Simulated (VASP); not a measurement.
# Ti3AlC2 (P6_3/mmc) in VASP: a series of runs

The runs below take Ti3AlC2 through single point, with r2SCAN.

All numbers are computed with VASP 6.6.1; they aren't measurements. Logs are shortened: lines on timing, memory, paths and dates and some standing lists are left out, and cuts for length are marked.

## 1. The cell of the first run

The structure is hexagonal, space group P6_3/mmc (No. 194). The conventional cell has a = 3.007 Å, b = 3.007 Å, c = 18.254 Å, α = 90.00°, β = 90.00°, γ = 120.00°. Within 3.1 Å of Ti (site symmetry -3m) lie 6 C at 2.16 Å and 12 Ti at 2.93 to 3.01 Å. Within 3.1 Å of Ti (site symmetry 3m) lie 3 C at 2.04 Å and 3 Al at 2.81 Å and 9 Ti at 2.93 to 3.01 Å. Al (site symmetry -6m2) has 6 Ti at 2.81 Å and 6 Al at 3.01 Å and 6 C at 3.72 Å within 3.8 Å. Within 2.7 Å of C (site symmetry 3m) lie 6 Ti at 2.04 to 2.16 Å.

## 2. Single point, r2SCAN

File POSCAR:

```
Ti3AlC2
1.0
    3.0067786474     -0.0000000029      0.0000000000
   -1.5033893212      2.6039466937      0.0000000000
    0.0000000000      0.0000000000     18.2544720200
Ti Al C
6 2 4
Direct
    0.0000000000      0.0000000000      0.0000000000
    0.0000000000      0.0000000000      0.5000000000
    0.3333333333      0.6666666667      0.1291428766
    0.6666666667      0.3333333333      0.6291428766
    0.3333333333      0.6666666667      0.3708571234
    0.6666666667      0.3333333333      0.8708571234
    0.0000000000      0.0000000000      0.2500000000
    0.0000000000      0.0000000000      0.7500000000
    0.3333333333      0.6666666667      0.5699687113
    0.6666666667      0.3333333333      0.0699687113
    0.3333333333      0.6666666667      0.9300312887
    0.6666666667      0.3333333333      0.4300312887
```

File INCAR.step1:

```
SYSTEM = Ti3AlC2
ALGO = Normal ; EDIFF = 1E-4
ENCUT = 520 ; GGA = PE
ISMEAR = -1 ; LASPH = .TRUE.
LCHARG = .FALSE. ; LREAL = .FALSE.
LWAVE = .TRUE. ; NBANDS = 59
NELM = 80 ; PREC = Accurate
SIGMA = 0.1
```

File INCAR.step2:

```
SYSTEM = Ti3AlC2
ALGO = Normal ; EDIFF = 1E-7
ENCUT = 520 ; ISIF = 2
ISMEAR = -1 ; ISTART = 1
LASPH = .TRUE. ; LCHARG = .TRUE.
LELF = .TRUE. ; LMIXTAU = .TRUE.
LREAL = .FALSE. ; LVHAR = .TRUE.
LWAVE = .FALSE. ; METAGGA = R2SCAN
NBANDS = 59 ; NELM = 80
PREC = Accurate ; SIGMA = 0.1
```

File KPOINTS:

```
k-points
0
G
  13 13 2
  0 0 0
```

Potentials or basis: VASP PAW PBE potentials, release 64 (Ti_sv, Al, C).

The run is started by

```bash
$ cat potpaw_PBE.64/Ti_sv/POTCAR potpaw_PBE.64/Al/POTCAR potpaw_PBE.64/C/POTCAR > POTCAR
$ cp INCAR.step1 INCAR
$ mpirun -np 1 vasp_std > vasp.out
$ cp INCAR.step2 INCAR
$ mpirun -np 1 vasp_std > vasp.out
```

OUTCAR:

```text
SYSTEM = Ti3AlC2
   EDIFF = 1E-7
   ENCUT = 520
   ISIF = 2
   ISMEAR = -1
   ISTART = 1
   LASPH = .TRUE.
   LREAL = .FALSE.
   METAGGA = R2SCAN
   NELM = 80
   PREC = Accurate

 ion  position               nearest neighbor table
   1  0.000  0.000  0.000-  10 2.16  11 2.16  10 2.16  11 2.16  10 2.16  11 2.16
   2  0.000  0.000  0.500-   9 2.16  12 2.16  12 2.16   9 2.16  12 2.16   9 2.16
   3  0.333  0.667  0.129-  10 2.04  10 2.04  10 2.04   7 2.81   7 2.81   7 2.81
   4  0.667  0.333  0.629-   9 2.04   9 2.04   9 2.04   8 2.81   8 2.81   8 2.81
   5  0.333  0.667  0.371-  12 2.04  12 2.04  12 2.04   7 2.81   7 2.81   7 2.81
   6  0.667  0.333  0.871-  11 2.04  11 2.04  11 2.04   8 2.81   8 2.81   8 2.81
   7  0.000  0.000  0.250-   3 2.81   5 2.81   3 2.81   5 2.81   3 2.81   5 2.81
   8  0.000  0.000  0.750-   4 2.81   6 2.81   4 2.81   6 2.81   4 2.81   6 2.81
   9  0.333  0.667  0.570-   4 2.04   4 2.04   4 2.04   2 2.16   2 2.16   2 2.16
  10  0.667  0.333  0.070-   3 2.04   3 2.04   3 2.04   1 2.16   1 2.16   1 2.16
  11  0.333  0.667  0.930-   6 2.04   6 2.04   6 2.04   1 2.16   1 2.16   1 2.16
  12  0.667  0.333  0.430-   5 2.04   5 2.04   5 2.04   2 2.16   2 2.16   2 2.16

  LATTYP: Found a hexagonal cell.
 ALAT       =     3.0067786474
 C/A-ratio  =     6.0711060443

  Lattice vectors:

 A1 = (   3.0067786474,  -0.0000000029,   0.0000000000)
 A2 = (  -1.5033893212,   2.6039466937,   0.0000000000)
 A3 = (   0.0000000000,   0.0000000000,  18.2544720200)

Analysis of symmetry for initial positions (statically):
=====================================================================
 Subroutine PRICEL returns:
 Original cell was already a primitive cell.

 Routine SETGRP: Setting up the symmetry group for a
 hexagonal supercell.

 Subroutine GETGRP returns: Found 24 space group operations
 (whereof 12 operations were pure point group operations)
 out of a pool of 24 trial point group operations.

The static configuration has the point symmetry D_3d.
 The point group associated with its full space group is D_6h.

Analysis of symmetry for dynamics (positions and initial velocities):
=====================================================================
 Subroutine PRICEL returns:
 Original cell was already a primitive cell.

 Routine SETGRP: Setting up the symmetry group for a
 hexagonal supercell.

 Subroutine GETGRP returns: Found 24 space group operations
 (whereof 12 operations were pure point group operations)
 out of a pool of 24 trial point group operations.

The dynamic configuration has the point symmetry D_3d.
 The point group associated with its full space group is D_6h.
[... 127 lines left out ...]
   POTIM  = 0.5000    time-step for ionic-motion
   TEBEG  =    0.0;   TEEND  =   0.0 temperature during run
   PSTRESS=    0.0 pullay stress
   NELECT =      94.0000    total number of electrons
   NUPDOWN=      -1.0000    fix difference up-down
   EMIN   =  10.00;   EMAX   =-10.00  energy-range for DOS
   EFERMI =   0.00;   METHOD = LEGACY
   ISMEAR =    -1;   SIGMA  =   0.10  broadening in eV -4-tet -1-fermi 0-gaus
   EFERMI_NEDOS =   21; number of points for ismear=-14 and -15
   IALGO  =     38    algorithm
   IMIX   =      4    mixing-type and parameters
     AMIX     =   0.40;   BMIX     =  1.00
     AMIX_MAG =   1.60;   BMIX_MAG =  1.00
  volume/ion in A,a.u.               =      11.91        80.37
  Fermi-wavevector in a.u.,A,eV,Ry     =   1.423694  2.690391 27.577693  2.026903
  Thomas-Fermi vector in A             =   2.544264
   LORBIT       =      0    0 simple, 1 ext, 2 COOP (PROOUT), +10 PAW based schemes
   METAGGA = R2SCAN    functional components
   LHFCALC =     F    Hartree Fock is set to
   AEXX    =    0.0000 exact exchange contribution
   IVDW    =     0    specifies the selected vdW correction
   LEPSILON=     F    determine dielectric tensor
   LRPA    =     F    only Hartree local field effects (RPA)
 non-spin polarized calculation
  energy-cutoff  :      520.00
  volume of cell :      142.92
 maximum number of plane-waves:      3908
 NGX is ok and might be reduce to    24
   NGX = 11   NGY = 11   NGZ = 67

 number of electron      94.0000013 magnetization

 Free energy of the ion-electron system (eV)
  ---------------------------------------------------
  ext. energy  EPLUGINS =         0.00000000
  ---------------------------------------------------
  free energy    TOTEN  =      -141.29911393 eV

  energy without entropy =     -141.19077087  energy(sigma->0) =     -141.24494240

 E-fermi :   9.1466     XC(G=0): -12.9111

 val. band max:        9.1442856451   @ k =   0.2308   0.2308   0.5000
 cond. band min:       9.1663996107   @ k =   0.3846   0.2308   0.0000
 fundamental gap:      0.0221139655
 Fermi energy:         9.1466252530

 k-point     1 :       0.0000    0.0000    0.0000
  band No.  band energies     occupation
      1     -49.7177      2.00000
      2     -49.7177      2.00000
      3     -49.6108      2.00000
      4     -49.6106      2.00000
      5     -49.5901      2.00000
      6     -49.5899      2.00000
[... 1477 lines left out ...]
     58      11.4819      0.00000
     59      12.3410      0.00000

 [... further k-points ...]
[... 5 lines left out ...]
  --------------------------------------------------------------------------------------
  -------------------------------------------------------------------------------------
  Total       11.5330436     11.5330436     10.3695847     -0.0000000     -0.0000000      0.0000000
  in kB      129.2860581    129.2860581    116.2436192     -0.0000000     -0.0000000      0.0000000
  external PRESSURE =     124.9385784 kB  Pullay stress =       0.0000000 kB

 VOLUME and BASIS-vectors are now :
 -----------------------------------------------------------------------------
  energy-cutoff  :      520.00
  volume of cell :      142.92
      direct lattice vectors                 reciprocal lattice vectors
     3.006778647 -0.000000003  0.000000000     0.332581848  0.192016219  0.000000000
    -1.503389321  2.603946694  0.000000000     0.000000000  0.384032439  0.000000000
     0.000000000  0.000000000 18.254472020     0.000000000  0.000000000  0.054781097

 POSITION                                       TOTAL-FORCE (eV/Angst)
 -----------------------------------------------------------------------------------
      0.00000      0.00000      0.00000        -0.000000     -0.000000     -0.000000
      0.00000      0.00000      9.12724        -0.000000     -0.000000     -0.000000
      0.00000      1.73596      2.35744         0.000000     -0.000000      0.092389
      1.50339      0.86798     11.48467        -0.000000      0.000000      0.092389
      0.00000      1.73596      6.76980         0.000000     -0.000000     -0.092389
      1.50339      0.86798     15.89704        -0.000000      0.000000     -0.092389
      0.00000      0.00000      4.56362        -0.000000      0.000000     -0.000000
      0.00000      0.00000     13.69085         0.000000     -0.000000     -0.000000
      0.00000      1.73596     10.40448         0.000000      0.000000     -0.028896
      1.50339      0.86798      1.27724        -0.000000      0.000000     -0.028896
      0.00000      1.73596     16.97723         0.000000      0.000000      0.028896
      1.50339      0.86798      7.84999        -0.000000      0.000000      0.028896
 -----------------------------------------------------------------------------------
    total drift:                               -0.000000      0.000000      0.000000

  FREE ENERGIE OF THE ION-ELECTRON SYSTEM (eV)
  ---------------------------------------------------
  free  energy   TOTEN  =      -141.2991139322 eV

  energy  without entropy=     -141.1907708661  energy(sigma->0) =     -141.24494240
```

OUTCAR.step1:

```text
SYSTEM = Ti3AlC2
   EDIFF = 1E-4
   ENCUT = 520
   GGA = PE
   ISMEAR = -1
   LASPH = .TRUE.
   LREAL = .FALSE.
   NELM = 80
[... 1749 lines left out ...]
      1.50339      0.86798      1.27724         0.000000      0.000000     -0.020496
      0.00000      1.73596     16.97723         0.000000      0.000000      0.020496
      1.50339      0.86798      7.84999        -0.000000      0.000000      0.020496
 -----------------------------------------------------------------------------------
    total drift:                               -0.000000      0.000000      0.000000

  FREE ENERGIE OF THE ION-ELECTRON SYSTEM (eV)
  ---------------------------------------------------
  free  energy   TOTEN  =      -100.3765464259 eV

  energy  without entropy=     -100.2577568577  energy(sigma->0) =     -100.31715164
```

It took 53 min on 1 thread of Intel Xeon 8259CL, shared host; peak memory 0.48 GiB.

Results:

* Free energy: -141.2991 eV
* Pressure: 12.5 GPa
* Largest force: 0.092 eV/Å
* Band gap on the k mesh: zero (bands 47 and 48 overlap by 2.06 eV)

Forces in eV/Å, atoms in the order of the input:
```
Ti   0.000  0.000  0.000
Ti   0.000  0.000  0.000
Ti   0.000  0.000  0.092
Ti   0.000  0.000  0.092
Ti   0.000  0.000 -0.092
Ti   0.000  0.000 -0.092
Al   0.000  0.000  0.000
Al   0.000  0.000  0.000
C    0.000  0.000 -0.029
C    0.000  0.000 -0.029
C    0.000  0.000  0.029
C    0.000  0.000  0.029
```

Stress tensor (GPa, compression positive):
```
12.93  0.00  0.00
 0.00 12.93  0.00
 0.00  0.00 11.62
```

Caveat: the cell stands under pressure; the PAW data sets were made with another functional, which shifts forces and pressure a little.

## 3. Single point, r2SCAN

This run uses another cell than the first one, of 12.67 Å³/atom.

File POSCAR:

```
Ti3AlC2
1.0
    3.0694378197      0.0000000000      0.0000000000
   -1.5347189098      2.6582111272      0.0000000000
    0.0000000000      0.0000000000     18.6348824807
Ti Al C
6 2 4
Direct
    0.0000000000      0.0000000000      0.0000000000
    0.0000000000      0.0000000000      0.5000000000
    0.3333333333      0.6666666667      0.1271354285
    0.6666666667      0.3333333333      0.6271354285
    0.3333333333      0.6666666667      0.3728645715
    0.6666666667      0.3333333333      0.8728645715
    0.0000000000      0.0000000000      0.2500000000
    0.0000000000      0.0000000000      0.7500000000
    0.3333333333      0.6666666667      0.5694169050
    0.6666666667      0.3333333333      0.0694169050
    0.3333333333      0.6666666667      0.9305830950
    0.6666666667      0.3333333333      0.4305830950
```

File INCAR.step1:

```
SYSTEM = Ti3AlC2
PREC     = Accurate       ! precision mode
ENCUT    = 520            ! plane-wave cutoff, eV
ISMEAR   = -1             ! smearing method
SIGMA    = 0.1            ! smearing width, eV
LREAL    = .False.        ! projectors in reciprocal space
LASPH    = .True.         ! aspherical terms in the spheres
NELM     = 100            ! most SCF steps
NBANDS   = 59             ! bands
GGA      = PE             ! functional
ALGO     = Normal         ! electronic algorithm
EDIFF    = 1E-4           ! SCF threshold, eV
LWAVE    = .True.         ! write WAVECAR
LCHARG   = .False.        ! write CHGCAR
```

File INCAR.step2:

```
SYSTEM = Ti3AlC2
PREC     = Accurate       ! precision mode
ENCUT    = 520            ! plane-wave cutoff, eV
EDIFF    = 1E-7           ! SCF threshold, eV
ISMEAR   = -1             ! smearing method
SIGMA    = 0.1            ! smearing width, eV
LREAL    = .False.        ! projectors in reciprocal space
LASPH    = .True.         ! aspherical terms in the spheres
NELM     = 100            ! most SCF steps
ALGO     = Normal         ! electronic algorithm
ISIF     = 2              ! what is computed and relaxed
LWAVE    = .False.        ! write WAVECAR
LCHARG   = .True.         ! write CHGCAR
METAGGA  = R2SCAN         ! meta-GGA
LMIXTAU  = .True.       
LELF     = .True.         ! ELF
LVHAR    = .True.       
NBANDS   = 59             ! bands
ISTART   = 1
```

File KPOINTS:

```
regular mesh
0
Gamma
  12 12 2
  0 0 0
```

Potentials or basis: VASP PAW PBE potentials, release 64 (Ti_sv, Al, C).

The run is started by

```bash
$ cat potpaw_PBE.64/Ti_sv/POTCAR potpaw_PBE.64/Al/POTCAR potpaw_PBE.64/C/POTCAR > POTCAR
$ cp INCAR.step1 INCAR
$ mpirun -np 1 vasp_std > vasp.out
$ cp INCAR.step2 INCAR
$ mpirun -np 1 vasp_std > vasp.out
```

Run time: 63 min. Hardware: 1 thread of Intel Xeon 8259CL, shared host; peak memory 0.47 GiB.

Results (log left out):

```yaml
Free_energy: -141.6426 eV
Pressure: 0.5 GPa
Largest_force: 0.089 eV/Å
Band_gap_on_the_k_mesh: zero (bands 47 and 48 overlap by 1.89 eV)
```

Forces on the atoms (eV/Å):
```
Ti   0.000  0.000  0.000
Ti   0.000  0.000  0.000
Ti   0.000  0.000  0.089
Ti   0.000  0.000  0.089
Ti   0.000  0.000 -0.089
Ti   0.000  0.000 -0.089
Al   0.000  0.000  0.000
Al   0.000  0.000  0.000
C    0.000  0.000 -0.026
C    0.000  0.000 -0.026
C    0.000  0.000  0.026
C    0.000  0.000  0.026
```

Levels at points of the mesh, in eV from the Fermi level:
| k point | band 45 | band 46 | band 47 | band 48 | band 49 | band 50 | band 51 | band 52 |
| --- | --- | --- | --- | --- | --- | --- | --- | --- |
| (0.00, 0.00, 0.00) | 0.70 | 0.84 | 0.84 | 0.84 | 0.85 | 0.85 | 1.73 | 1.73 |
| (0.50, 0.00, 0.00) | -1.49 | -1.48 | -0.94 | -0.94 | 1.65 | 1.93 | 1.94 | 2.42 |
| (0.00, 0.00, 0.50) | 0.77 | 0.77 | 0.85 | 0.85 | 0.85 | 0.85 | 1.74 | 1.74 |
| (0.50, 0.00, 0.50) | -1.48 | -1.48 | -0.94 | -0.94 | 1.71 | 1.71 | 2.29 | 2.29 |

Caveat: the PAW data sets were made with another functional, which shifts forces and pressure a little.

The gap in the log of VASP goes by the Fermi energy; the results here count the filled bands.